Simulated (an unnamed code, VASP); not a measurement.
## GaP: VASP beside the unnamed code

Aim: how closely do two programs agree when they are given the same cell, functional and k mesh? The cell is taken from a series of runs on this material, whose earlier steps may have relaxed, scaled, displaced or heated it; both programs get it as it stands.

Method: plane waves, with VASP 6.6.1 beside it; LDA, in the unnamed code.

### 1. The structure

It takes space group Imm2 (No. 44, orthorhombic). The conventional cell has a = 3.831 Å, b = 3.931 Å, c = 5.560 Å, α = 90.00°, β = 90.00°, γ = 90.00°. Nearest to Ga lie 4 P at 2.38 to 2.40 Å. Nearest to P lie 4 Ga at 2.38 to 2.40 Å. Farther neighbours are not listed.

### 2. VASP: single point, LDA, pair 1

With cell and atoms fixed, the geometry can't cause a difference; cores, projectors, grids and the points listed under the comparison can.

Lines of VASP's logs that name or quote its potential files are left out.

INCAR reads:

```
SYSTEM = GaP
PREC = Accurate
ENCUT = 500
EDIFF = 1E-06
NELM = 120
ISMEAR = -1
SIGMA = 0.02
LREAL = .FALSE.
ALGO = Normal
GGA = PW92
NBANDS = 15
LORBIT = 11
LWAVE = .FALSE.
LCHARG = .FALSE.
ISIF = 2
LASPH = .TRUE.
GGA_COMPAT = .FALSE.
EFERMI = MIDGAP
```

POSCAR reads:

```
GaP
1.0
   -1.9655836152     -2.7797549983      1.9154805009
    1.9655836152     -2.7797549983      1.9154805009
    0.0000000000      0.0000000034      3.8309609969
Ga P
1 1
Direct
    0.0014270684      0.0014270684      0.9985729316
    0.7485729316      0.7485729316      0.7514270684
```

KPOINTS reads:

```
Automatic mesh
0
Gamma
8 8 8
0 0 0
```

The projector-augmented-wave data sets are Ga_d and P (LDA family, release 64).

On the command line:

```console
$ mpirun -np 1 vasp_std
```

Numbers of over 12 decimals in the logs are rounded to 6 here.

The log of the run:

```text
[banner, memory and clock lines left out]
running    1 mpi-ranks, on    1 nodes
 distrk:  each k-point on    1 cores,    1 groups
 distr:  one band on    1 cores,    1 groups

 POSCAR found type information on POSCAR GaP
 POSCAR found :  2 types and       2 ions
|                                                                             |
|               ----> ADVICE to this user running VASP <----                  |
|                                                                             |
|     You enforced a specific xc type in the INCAR file but a different       |
|     [... a line on the potential file left out ...]
|     I HOPE YOU KNOW WHAT YOU ARE DOING!                                     |
|                                                                             |

 LDA part: xc-table for (Slater(with rela. corr.)+PW92), standard interpolation
 POSCAR, INCAR and KPOINTS ok, starting setup
 FFT: planning ... GRIDC
 FFT: planning ... GRID_SOFT
 FFT: planning ... GRID
 WAVECAR not read
 entering main loop
       N       E                     dE             d eps       ncg     rms          rms(c)
DAV:   1     0.796100054871E+02    0.79610E+02   -0.89235E+03  2914   0.166E+03
DAV:   2    -0.429828018769E+01   -0.83908E+02   -0.79894E+02  3151   0.314E+02
DAV:   3    -0.105905310900E+02   -0.62923E+01   -0.62667E+01  3550   0.687E+01
DAV:   4    -0.106993160785E+02   -0.10878E+00   -0.10875E+00  3553   0.989E+00
DAV:   5    -0.107016025235E+02   -0.22864E-02   -0.22861E-02  3721   0.125E+00    0.414E+00
DAV:   6    -0.104430862603E+02    0.25852E+00   -0.37781E-01  4415   0.104E+01    0.264E+00
DAV:   7    -0.103995225501E+02    0.43564E-01   -0.80638E-02  3703   0.199E+00    0.101E+00
DAV:   8    -0.103946963522E+02    0.48262E-02   -0.11179E-02  3655   0.121E+00    0.160E-01
DAV:   9    -0.103946749376E+02    0.21415E-04   -0.99332E-04  4336   0.435E-01    0.669E-02
DAV:  10    -0.103946785006E+02   -0.35629E-05   -0.46516E-05  4083   0.710E-02    0.287E-02
DAV:  11    -0.103946849856E+02   -0.64851E-05   -0.83135E-06  3609   0.442E-02    0.633E-03
DAV:  12    -0.103946847981E+02    0.18751E-06   -0.57473E-07  2517   0.764E-03
   1 F= -.10394685E+02 E0= -.10394685E+02  d E =-.122356E-14
```

OUTCAR, selected parts (step 2):

```text
ion  position               nearest neighbor table
   1  0.001  0.001  0.999-   2 2.38   2 2.38   2 2.40   2 2.40
   2  0.749  0.749  0.751-   1 2.38   1 2.38   1 2.40   1 2.40

  LATTYP: Found a body centered orthorhombic cell.
 ALAT       =     3.8309609969
 B/A-ratio  =     1.0261569443
 C/A-ratio  =     1.4512050643

 Subroutine GETGRP returns: Found  4 space group operations
 (whereof  4 operations were pure point group operations)

The static configuration has the point symmetry C_2v.

 Found     95 irreducible k-points:

   k-points           NKPTS =     95   k-points in BZ     NKDIM =     95   number of bands    NBANDS=     15

   dimension x,y,z NGX =    28 NGY =   28 NGZ =   28
   dimension x,y,z NGXF=    56 NGYF=   56 NGZF=   56

   ENCUT  =  500.0 eV  36.75 Ry    6.06 a.u.   7.12  7.12  6.98*2*pi/ulx,y,z

   NELECT =      18.0000    total number of electrons

 k-points in reciprocal lattice and weights: Automatic mesh
   0.00000000  0.00000000  0.00000000       0.002
   0.12500000  0.00000000  0.00000000       0.008
   0.25000000  0.00000000  0.00000000       0.008
   0.37500000 -0.00000000  0.00000000       0.008
   0.50000000  0.00000000  0.00000000       0.004
   0.12500000  0.12500000  0.00000000       0.004
   0.25000000  0.12500000  0.00000000       0.008
   0.37500000  0.12500000  0.00000000       0.008
   0.50000000  0.12500000 -0.00000000       0.008
[...]
0.25000000  0.25000000  0.50000000       0.004
  -0.25000000  0.25000000  0.50000000       0.004

 average (electrostatic) potential at core
       1 -66.8746       2 -84.9530

 E-fermi :   4.8732

 k-point     1 :       0.0000    0.0000    0.0000
  band No.  band energies     occupation
    ...
      5     -10.3989      2.00000
      6      -8.0914      2.00000
      7       4.1097      2.00000
      8       4.1154      2.00000
      9       4.2846      2.00000
     10       5.5085      0.00000
     11       7.8105      0.00000
     12       8.0150      0.00000
     13       8.1176      0.00000
     14      12.5221      0.00000
    ...

 k-point     2 :       0.1250    0.0000    0.0000
  band No.  band energies     occupation
    ...
      5     -10.3990      2.00000
      6      -7.9022      2.00000
      7       2.4235      2.00000
      8       3.8996      2.00000
      9       4.0726      2.00000
     10       6.3326      0.00000
     11       8.2768      0.00000
     12       8.3543      0.00000
     13       8.4425      0.00000
     14      13.1661      0.00000
    ...

 k-point     3 :       0.2500    0.0000    0.0000
  band No.  band energies     occupation
    ...
      5     -10.3980      2.00000
      6      -7.3656      2.00000
      7       0.2454      2.00000
      8       3.4933      2.00000
      9       3.6686      2.00000
     10       6.1456      0.00000
     11       8.7627      0.00000
     12       8.9348      0.00000
     13      10.1312      0.00000
     14      12.9798      0.00000
    ...

  Total       -1.6888362     -1.5218019     -0.8069688      0.0000000      0.0000000     -0.0000000
  in kB      -64.6341941    -58.2415519    -30.8838584      0.0000000      0.0000000     -0.0000000
  external PRESSURE =     -51.2532014 kB  Pullay stress =       0.0000000 kB

  energy-cutoff  :      500.00
  volume of cell :       41.86
      direct lattice vectors                 reciprocal lattice vectors
    -1.965583615 -2.779754998  1.915480501    -0.254377375 -0.179871967  0.000000000
     1.965583615 -2.779754998  1.915480501     0.254377375 -0.179871967  0.000000000
     0.000000000  0.000000003  3.830960997     0.000000000  0.179871967  0.261031109

 POSITION                                       TOTAL-FORCE (eV/Angst)
 -----------------------------------------------------------------------------------
      0.00000     -0.00793      3.83096         0.000000     -0.000077      0.000000
      0.00000     -4.16170      5.74644         0.000000      0.000077     -0.000000
 -----------------------------------------------------------------------------------
    total drift:                                0.000000     -0.000280     -0.000001

  FREE ENERGIE OF THE ION-ELECTRON SYSTEM (eV)
  ---------------------------------------------------
  free  energy   TOTEN  =       -10.3946847981 eV

  energy  without entropy=      -10.3946847981  energy(sigma->0) =      -10.39468480

 total charge
# of ion       s       p       d       tot
------------------------------------------
    1        0.874   0.823  10.004  11.701
    2        1.027   1.492   0.000   2.520
--------------------------------------------------
tot          1.901   2.315  10.004  14.220

[... 3 further parts left out ...]
```

The run ends at a pressure of -5.13 GPa.

### 3. The unnamed code: single point, LDA, pair 1

The unnamed code runs on its default PAW (the set named soft_2) files.

The same cell, functional (in two slightly different forms), mesh and smearing now go to the unnamed code, which takes its cutoff from its data sets.

input.yaml reads:

```yaml
crystal:
  lattice:
    - [-1.9655836152, -2.7797549983, 1.9154805009]
    - [1.9655836152, -2.7797549983, 1.9154805009]
    - [0.0, 3.4e-09, 3.8309609969]
  atoms:
    - { symbol: Ga, position: [0.0014270684, 0.0014270684, -0.0014270684] }
    - { symbol: P, position: [0.7485729316, 0.7485729316, 0.7514270684] }
kpoints:
  mp_grid: { grid: [8, 8, 8] }
hamiltonian:
  xc: lda
scf:
  occupations: { method: fermi_dirac, width: 0.02 }
  n_extra_bands: 4
output:
  eigenvalues: true
  forces: true
  stress: true
```

On the command line:

```console
$ dft run input.yaml --threads 8 --pin off --max-ram 18432MiB --backend cpu --events-out ev --progress --plain --runs-dir out
```

The log of the run:

```text
scf.n_extra_bands = 4 over 9 filled bands (N_el = 18.0): the run solves 13 bands
Engine: dft, x86_64-unknown-linux-gnu
Pseudopotentials: kind: paw
Pseudopotential: Ga, paw, valence charge 13, recommended cutoff 420 eV (normal), Ga.paw
Pseudopotential: P, paw, valence charge 5, recommended cutoff 420 eV (normal), P.paw
Functional definition: SPW92
  exchange = slater_x
  correlation = pw_c
Crystal: 2 atoms, lattice volume = 41.864 Å³
Basis set: ecut = 420 eV, 845 PW (Γ)
Bands: 13, of which v1, the nominal top of the filled ones, is band 9 counted from 1 (8 counted from 0)
Symmetry: 4 space group operations
Space group: Imm2 (ITA 44), of the structure as read, at distance tolerance 3.5e-5 Å
k-points: 95 of 512 (time reversal used)
Non-local potential: Ga, projectors of the file, l = 0: 2, l = 1: 2, l = 2: 3, l = 3: 1
Non-local potential: P, projectors of the file, l = 0: 2, l = 1: 2, l = 2: 2
PAW form: soft (Blöchl's): semilocal exchange-correlation on the pseudo side does not see the compensation charge
PAW frozen core: Ga, regenerated for the run's functional, and the local potential with it (the file was generated under x = pbe(κ = 0.804, μ = 0.219515), c = pbe(β = 0.066725))
PAW frozen core: P, regenerated for the run's functional, and the local potential with it (the file was generated under x = pbe(κ = 0.804, μ = 0.219515), c = pbe(β = 0.066725))
PAW one-centre angular grid: Ga, 590 points (default); XC on 64 Gauss nodes
PAW one-centre angular grid: P, 110 points (default); XC on 64 Gauss nodes
Initial density: superposition of atomic densities (neutral atoms: chi_scale 0, normalization atom), corrected by the library's trained network
Initial wavefunctions: pseudopotential atomic-orbital guess
Functional: x = slater, c = lda
SCF iter   1: F=—  HF=-4433.719169 eV  |F-HF|=—  |Δ(HF+E_count)|=         —  Δρ=6.34e-3  dr2=1.79e-2  ethr=1.77e-3  ⟨swp⟩=6.5  Hψ=8391  notcnv=0
preconditioner: auto → none  [insulator: Δε(μ)=1.109 eV  Ē_g=15.352 eV  σ=0.020 eV  W_gap=1.00  n_scr=14 (ndim 8)  ℏωp=24.3 eV  f_vac=0.017  D(μ)=0.00/eV (n_scr^D=0)  ε∞_Penn≈3.5]
SCF iter   2: F=—  HF=-4433.713281 eV  |F-HF|=—  |Δ(HF+E_count)|=   5.89e-3  Δρ=2.98e-3  dr2=1.76e-3  ethr=9.97e-5  ⟨swp⟩=3.1  Hψ=2743  notcnv=0
SCF iter   3: F=—  HF=-4433.712837 eV  |F-HF|=—  |Δ(HF+E_count)|=   4.44e-4  Δρ=9.85e-4  dr2=3.25e-4  ethr=9.77e-6  ⟨swp⟩=2.0  Hψ=2471  notcnv=0
SCF iter   4: F=—  HF=-4433.712729 eV  |F-HF|=—  |Δ(HF+E_count)|=   1.08e-4  Δρ=3.62e-4  dr2=2.60e-5  ethr=1.80e-6  ⟨swp⟩=2.0  Hψ=2347  notcnv=0
SCF iter   5: F=—  HF=-4433.712727 eV  |F-HF|=—  |Δ(HF+E_count)|=   2.34e-6  Δρ=2.11e-5  dr2=1.20e-7  ethr=1.44e-7  ⟨swp⟩=3.0  Hψ=2101  notcnv=0
SCF iter   6: F=-4433.712727 eV  HF=-4433.712727 eV  |F-HF|=8.68e-9  |Δ(HF+E_count)|=   1.60e-8  Δρ=4.37e-6  dr2=1.06e-8  ethr=5.56e-10  ⟨swp⟩=6.9  Hψ=6135  notcnv=0
SCF 1 converged in 6 iterations: F = -4433.712727 eV  dr2 = 1.06e-8
  greatest PAW one-centre occupation: 0.994 electrons in one spin orbital (limit 2), on the Ga atom at site 0 (counted from 0), in its partial waves of l = 2
SCF converged after 6 iterations
Free energy (F): -4433.712727 eV
Harris-Foulkes:  -4433.712727 eV  (|F-HF|=8.68e-9)
Internal energy: -4433.712727 eV  (E = F + TS)
E sigma→0 (E₀):  -4433.712727 eV
Fermi energy:    7.112824 eV
--- Per-component energies (eV) ---
  E_band       = -70.525357
  E_kinetic    = 185.603270
  E_local      = -2228.348388  (includes V_loc(G=0)·N_el)
  E_nonlocal   = 461.952913
  E_hartree    = 1025.936013
  E_xc         = -129.537645
  E_vxc        = -118.918804  (∫ρ·V_xc dr)
  E_paw        = -2453.138783  (= ΣΔE_a)
  E_vpaw       = -422.689393  (= ΣTr[D̂ρ^β])
  E_aug_tail   = -0.000115  (compensation charges beyond the density's cutoff)
  E_ewald      = -1298.025824
  E_core_change = 1.845831  (= ΣΔE_core)
  E_smearing   = -0.000000  (= −TS)
  E_closure    = 0.000000  (closes the sum)
  Σ components = -4433.712727   (vs F -4433.712727, Δ=0.00e0)
--- Forces (eV/Å), atoms counted from 1 ---
  atom   1  Ga     0.00000000     0.00002559    -0.00000000
  atom   2  P      0.00000000    -0.00002455     0.00000000
  max |Σ_I F_I| component: 1.04e-6 eV/Å
--- Stress (GPa, compression-positive) ---
       -6.476291       0.000000       0.000000
       -0.000000      -5.842306       0.000000
        0.000000       0.000000      -3.108697
  P = ⅓ Tr σ = -5.1424 GPa (-51.424 kbar)
--- Band table (eV; the first three rows and the last of 95) ---
  k-point 0: bands = [... 5 lower, -5.8467, 6.3647, 6.3699, 6.5388, 7.7376, 10.0583, 10.2620, 10.3650]
  k-point 1: bands = [... 5 lower, -5.6488, 4.8155, 6.1444, 6.1896, 8.4392, 10.4151, 10.5843, 10.8391]
  k-point 2: bands = [... 5 lower, -5.0857, 2.6214, 5.7339, 5.7375, 8.1950, 10.9633, 11.0572, 12.4999]
  k-point 94: bands = [... 5 lower, -3.0382, -0.3252, 3.7456, 4.0398, 7.9129, 8.3458, 16.5589, 16.6523]
```

Elapsed: 0.57 s, on 8 threads of Intel Xeon 6975P-C (Granite Rapids), shared host; peak memory 0.45 GiB.

In the SCF lines HF is the Harris–Foulkes energy and dr2 the Hartree energy of the density residual, in eV; the loop may stop once dr2 is under the threshold and the program's other checks hold. Hψ counts applications of the Hamiltonian.

The run ends at a pressure of -5.14 GPa.

### 4. Comparison

Known differences besides the potentials themselves: the cutoff is 420 eV in the unnamed code and 500 eV in VASP; VASP's log shows a relativistic correction to its local exchange, the unnamed code's none. Total energies have different zeros and are not compared.

Both answers:

```csv
quantity,unnamed code,VASP,difference
pressure (GPa),-5.14,-5.13,-0.02
gap on the k mesh (eV),1.164,1.177,-0.014
```

A gap on the mesh is an upper bound, since the band edges may lie between its points.

### 5. The unnamed code: single point, LDA, pair 2

With cell and atoms fixed, the geometry can't cause a difference; cores, projectors, grids and the points listed under the comparison can. The cell compared in this pair holds 41.27 Å³, against 41.86 Å³ for the pair before.

The cell is taken from a series of runs on this material, whose earlier steps may have relaxed, scaled, displaced or heated it; both programs get it as it stands.

input.yaml, the sections that differ from step 3:

```yaml
crystal:
  lattice:
    - [-1.9655836152, -2.7797549983, 1.8885019024]
    - [1.9655836152, -2.7797549983, 1.8885019024]
    - [0.0, 3.3e-09, 3.7770037998]
  atoms:
    - { symbol: Ga, position: [0.0023286074, 0.0023286074, -0.0023286074] }
    - { symbol: P, position: [0.7476713926, 0.7476713926, 0.7523286074] }
# kpoints, hamiltonian, scf, output: as in step 3
```

The log of the run:

```text
[...]
Crystal: 2 atoms, lattice volume = 41.274 Å³
Basis set: ecut = 420 eV, 829 PW (Γ)
Bands: 13, of which v1, the nominal top of the filled ones, is band 9 counted from 1 (8 counted from 0)
Symmetry: 4 space group operations
[...]
k-points: 95 of 512 (time reversal used)
[...]
--- Band table (eV; the first three rows and the last of 95) ---
  k-point 0: bands = [... 5 lower, -5.7749, 6.4988, 6.5073, 6.7893, 7.9924, 10.1444, 10.4835, 10.6261]
  k-point 1: bands = [... 5 lower, -5.5707, 5.0331, 6.2751, 6.3549, 8.6307, 10.5181, 10.7713, 11.1496]
  k-point 2: bands = [... 5 lower, -4.9893, 2.8099, 5.8628, 5.8741, 8.3615, 11.1007, 11.2231, 12.7865]
  k-point 94: bands = [... 5 lower, -2.9268, -0.2455, 3.8225, 4.2939, 7.9950, 8.6613, 16.8200, 16.9624]
[key lines of the parts left out:]
SCF converged after 6 iterations
Free energy (F): -4433.720173 eV
Fermi energy:    7.313433 eV
P = ⅓ Tr σ = -4.1594 GPa (-41.594 kbar)
```

The job ended after 0.56 s (8 threads of Intel Xeon 6975P-C (Granite Rapids), shared host; peak memory 0.45 GiB).

Between step 4 and this run (cell volume -1.4 %) the value for the gap on the k-mesh moves from 1.16 to 1.06.

### 6. VASP: single point, LDA, pair 2

The same cell, functional (in two slightly different forms), mesh and smearing now go to VASP, with its own data sets.

INCAR is that of step 2.

POSCAR reads:

```
GaP
1.0
   -1.9655836152     -2.7797549983      1.8885019024
    1.9655836152     -2.7797549983      1.8885019024
    0.0000000000      0.0000000033      3.7770037998
Ga P
1 1
Direct
    0.0023286074      0.0023286074      0.9976713926
    0.7476713926      0.7476713926      0.7523286074
```

KPOINTS is that of step 2.

On the command line:

```console
$ mpirun -np 1 vasp_std
```

The log of the run:

```text
[banner, memory and clock lines left out]
running    1 mpi-ranks, on    1 nodes
[...]
[... a notice as in an earlier step ...]

 LDA part: xc-table for (Slater(with rela. corr.)+PW92), standard interpolation
 POSCAR, INCAR and KPOINTS ok, starting setup
[...]
entering main loop
       N       E                     dE             d eps       ncg     rms          rms(c)
DAV:   1     0.774716570454E+02    0.77472E+02   -0.90803E+03  2961   0.168E+03
DAV:   2    -0.466203683218E+01   -0.82134E+02   -0.78393E+02  3193   0.307E+02
DAV:   3    -0.106146373517E+02   -0.59526E+01   -0.59280E+01  3592   0.676E+01
DAV:   4    -0.107138842450E+02   -0.99247E-01   -0.99209E-01  3487   0.947E+00
[...]
DAV:  10    -0.104018666503E+02   -0.16303E-05   -0.48471E-05  4163   0.735E-02    0.282E-02
DAV:  11    -0.104018730186E+02   -0.63683E-05   -0.85348E-06  3658   0.431E-02    0.694E-03
DAV:  12    -0.104018728187E+02    0.19993E-06   -0.67546E-07  2475   0.809E-03
   1 F= -.10401873E+02 E0= -.10401873E+02  d E =-.137646E-13
```

[end of part 1 of 2]

[Lines on the potential files, build, host, timing and source positions are cut from VASP's logs without a mark.]

[Logs are printed without paths, hosts, clocks, repeated set-up lines and the standing remarks that a program may print on its own settings, such as how far it seeks lower states.]

[Hosts, paths, dates, database ids (printed as entryN), source tags and the programs' standing remarks are cut or masked in the printed files.]

[VASP runs that did not converge can be left out without a line of their own.]
